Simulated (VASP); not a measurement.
# ZnNi (P4/mmm) in VASP: relaxation of shape and atoms at fixed volume with r2SCAN

Aim: the relaxation of shape and atoms at fixed volume of ZnNi with r2SCAN.

Everything below comes from runs of VASP 6.6.1. Logs are shortened: lines on timing, memory, paths and dates and some standing lists are left out, and cuts for length are marked.

### Step 1. The cell of the first run

Symmetry: P4/mmm, No. 123, tetragonal system. Conventional cell: a = 2.638 Å, b = 2.638 Å, c = 3.124 Å, α = 90.00°, β = 90.00°, γ = 90.00°. Zn (site symmetry 4/mmm) has 8 Ni at 2.43 Å and 6 Zn at 2.64 to 3.12 Å within 3.2 Å. Within 3.2 Å of Ni (site symmetry 4/mmm) lie 8 Zn at 2.43 Å and 6 Ni at 2.64 to 3.12 Å.

### Step 2. Relaxation of shape and atoms at fixed volume, r2SCAN (10.87 Å³/atom)

Contents of POSCAR:

```
ZnNi
1.0
    2.6377422302      0.0000000000      0.0000000000
    0.0000000000      2.6377422302      0.0000000000
    0.0000000000      0.0000000000      3.1236572805
Zn Ni
1 1
Direct
    0.5000000000      0.5000000000      0.5000000000
    0.0000000000      0.0000000000      0.0000000000
```

Contents of INCAR.step1:

```
SYSTEM = ZnNi
PREC = Accurate
ENCUT = 600
ISMEAR = 0
SIGMA = 0.1
LREAL = .FALSE.
LASPH = .TRUE.
NELM = 100
GGA = PE
ALGO = Normal
EDIFF = 1E-4
LWAVE = .TRUE.
LCHARG = .FALSE.
```

Contents of INCAR.step2:

```
SYSTEM = ZnNi
PREC = Accurate
ENCUT = 600
EDIFF = 1E-7
ISMEAR = 0
SIGMA = 0.1
LREAL = .FALSE.
LASPH = .TRUE.
NELM = 100
ALGO = Normal
ISIF = 4
LWAVE = .FALSE.
LCHARG = .FALSE.
METAGGA = R2SCAN
LMIXTAU = .TRUE.
IBRION = 2
NSW = 50
EDIFFG = -0.01
ISTART = 1
```

Contents of KPOINTS:

```
Automatic mesh
0
G
  16 16 14
  0 0 0
```

Potentials or basis: VASP PAW PBE potentials, release 64 (Zn, Ni).

Launch:

```sh
> cat potpaw_PBE.64/Zn/POTCAR potpaw_PBE.64/Ni/POTCAR > POTCAR
> cp INCAR.step1 INCAR
> mpirun -np 1 vasp_std > vasp.out
> cp INCAR.step2 INCAR
> mpirun -np 1 vasp_std > vasp.out
```

OUTCAR:

```text
SYSTEM = ZnNi
   PREC = Accurate
   ENCUT = 600
   EDIFF = 1E-7
   ISMEAR = 0
   LREAL = .FALSE.
   LASPH = .TRUE.
   NELM = 100
   ISIF = 4
   METAGGA = R2SCAN
   IBRION = 2
   NSW = 50
   EDIFFG = -0.01
   ISTART = 1

 ion  position               nearest neighbor table
   1  0.500  0.500  0.500-   2 2.43   2 2.43   2 2.43   2 2.43   2 2.43   2 2.43   2 2.43   2 2.43

   2  0.000  0.000  0.000-   1 2.43   1 2.43   1 2.43   1 2.43   1 2.43   1 2.43   1 2.43   1 2.43

  LATTYP: Found a simple tetragonal cell.
 ALAT       =     2.6377422302
 C/A-ratio  =     1.1842162759

  Lattice vectors:

 A1 = (   2.6377422302,   0.0000000000,   0.0000000000)
 A2 = (   0.0000000000,   2.6377422302,   0.0000000000)
 A3 = (   0.0000000000,   0.0000000000,   3.1236572805)

Analysis of symmetry for initial positions (statically):
=====================================================================
 Subroutine PRICEL returns:
 Original cell was already a primitive cell.

 Routine SETGRP: Setting up the symmetry group for a
 simple tetragonal supercell.

 Subroutine GETGRP returns: Found 16 space group operations
 (whereof 16 operations were pure point group operations)
 out of a pool of 16 trial point group operations.

The static configuration has the point symmetry D_4h.

Analysis of symmetry for dynamics (positions and initial velocities):
=====================================================================
 Subroutine PRICEL returns:
 Original cell was already a primitive cell.

 Routine SETGRP: Setting up the symmetry group for a
 simple tetragonal supercell.

 Subroutine GETGRP returns: Found 16 space group operations
 (whereof 16 operations were pure point group operations)
 out of a pool of 16 trial point group operations.

The dynamic configuration has the point symmetry D_4h.

 Subroutine INISYM returns: Found 16 space group operations
 (whereof 16 operations are pure point group operations),
 and found     1 'primitive' translations

----------------------------------------------------------------------------------------

                                     Primitive cell

  volume of cell :      21.7334

  direct lattice vectors                    reciprocal lattice vectors
     2.637742230  0.000000000  0.000000000     0.379112101  0.000000000  0.000000000
     0.000000000  2.637742230  0.000000000     0.000000000  0.379112101  0.000000000
     0.000000000  0.000000000  3.123657280     0.000000000  0.000000000  0.320137554

  length of vectors
     2.637742230  2.637742230  3.123657280     0.379112101  0.379112101  0.320137554

[... 88 lines left out ...]
   POTIM  = 0.5000    time-step for ionic-motion
   TEBEG  =    0.0;   TEEND  =   0.0 temperature during run
   PSTRESS=    0.0 pullay stress
   NELECT =      22.0000    total number of electrons
   NUPDOWN=      -1.0000    fix difference up-down
   EMIN   =  10.00;   EMAX   =-10.00  energy-range for DOS
   EFERMI =   0.00;   METHOD = LEGACY
   ISMEAR =     0;   SIGMA  =   0.10  broadening in eV -4-tet -1-fermi 0-gaus
   EFERMI_NEDOS =   21; number of points for ismear=-14 and -15
   IALGO  =     38    algorithm
   IMIX   =      4    mixing-type and parameters
     AMIX     =   0.40;   BMIX     =  1.00
     AMIX_MAG =   1.60;   BMIX_MAG =  1.00
  volume/ion in A,a.u.               =      10.87        73.33
  Fermi-wavevector in a.u.,A,eV,Ry     =   1.643765  3.106265 36.762438  2.701963
  Thomas-Fermi vector in A             =   2.733844
   LORBIT       =      0    0 simple, 1 ext, 2 COOP (PROOUT), +10 PAW based schemes
   METAGGA = R2SCAN    functional components
   LHFCALC =     F    Hartree Fock is set to
   AEXX    =    0.0000 exact exchange contribution
   IVDW    =     0    specifies the selected vdW correction
   LEPSILON=     F    determine dielectric tensor
   LRPA    =     F    only Hartree local field effects (RPA)
 conjugate gradient relaxation of ions
 non-spin polarized calculation
 Gauss-broadening in eV      SIGMA  =   0.10
  energy-cutoff  :      600.00
  volume of cell :       21.73
 maximum number of plane-waves:       748
 NGX is ok and might be reduce to    24
   NGX = 11   NGY = 11   NGZ = 13

 number of electron      22.0000006 magnetization

 Free energy of the ion-electron system (eV)
  ---------------------------------------------------
  ext. energy  EPLUGINS =         0.00000000
  ---------------------------------------------------
  free energy    TOTEN  =       -21.30750086 eV

  energy without entropy =      -21.30492890  energy(sigma->0) =      -21.30621488

 E-fermi :   7.0297     XC(G=0): -14.5696

 val. band max:        7.0290667943   @ k =   0.3125   0.1250   0.4286
 cond. band min:       7.0368007006   @ k =   0.3750   0.3750   0.2857
 fundamental gap:      0.0077339064
 Fermi energy:         7.0296926837

 k-point     1 :       0.0000    0.0000    0.0000
  band No.  band energies     occupation
      1      -4.2740      2.00000
      2      -1.3624      2.00000
      3      -1.2893      2.00000
      4      -0.2859      2.00000
      5      -0.2859      2.00000
      6      -0.0729      2.00000
      7       4.3556      2.00000
      8       4.5477      2.00000
      9       5.9535      2.00000
     10       5.9535      2.00000
     11       6.1544      2.00000
     12      11.0363      0.00000
     13      17.7013      0.00000
     14      17.7013      0.00000
[... 401 lines left out ...]
      2      -0.8103      2.00000
      3      -0.7610      2.00000
      4      -0.7327      2.00000
      5      -0.2684      2.00000
      6       1.6035      2.00000
      7       2.7413      2.00000
      8       4.5897      2.00000
      9       4.6058      2.00000
     10       5.4159      2.00000
     11       5.7941      2.00000
     12       7.4916      0.00000
     13      19.2530      0.00000
     14      19.6514      0.00000
     15      19.9886      0.00000

 [... further k-points ...]
[... 5 lines left out ...]
  --------------------------------------------------------------------------------------
  -------------------------------------------------------------------------------------
  Total        1.7947927      1.7947927      1.7703919      0.0000000      0.0000000      0.0000000
  in kB      132.3112600    132.3112600    130.5124446      0.0000000      0.0000000      0.0000000
  external PRESSURE =     131.7116549 kB  Pullay stress =       0.0000000 kB

 VOLUME and BASIS-vectors are now :
 -----------------------------------------------------------------------------
  energy-cutoff  :      600.00
  volume of cell :       21.73
      direct lattice vectors                 reciprocal lattice vectors
     2.637742230  0.000000000  0.000000000     0.379112101  0.000000000  0.000000000
     0.000000000  2.637742230  0.000000000     0.000000000  0.379112101  0.000000000
     0.000000000  0.000000000  3.123657280     0.000000000  0.000000000  0.320137554

 POSITION                                       TOTAL-FORCE (eV/Angst)
 -----------------------------------------------------------------------------------
      1.31887      1.31887      1.56183         0.000000      0.000000      0.000000
      0.00000      0.00000      0.00000         0.000000      0.000000      0.000000
 -----------------------------------------------------------------------------------
    total drift:                                0.000000      0.000000     -0.000000

  FREE ENERGIE OF THE ION-ELECTRON SYSTEM (eV)
  ---------------------------------------------------
  free  energy   TOTEN  =       -21.3075008558 eV

  energy  without entropy=      -21.3049288987  energy(sigma->0) =      -21.30621488

 reached required accuracy - stopping structural energy minimisation
```

Run time: 6.8 min. Hardware: 1 thread of Intel Xeon 6975P-C (Granite Rapids), shared host; peak memory 0.28 GiB.

Results:

- Free energy: -21.3075 eV
- Pressure after relaxing: 13.2 GPa
- Band gap on the k mesh: zero (bands 11 and 12 overlap by 6.90 eV)

Final structure:
```
CELL_PARAMETERS angstrom
2.63774 0.00000 0.00000
0.00000 2.63774 0.00000
0.00000 0.00000 3.12366
ATOMIC_POSITIONS crystal
Zn 0.50000 0.50000 0.50000
Ni 0.00000 0.00000 0.00000
```

Caveat: the PAW data sets were made with another functional, which shifts forces and pressure a little. Spin polarisation is off, so any magnetic state and its effect on volume and gap are missing.
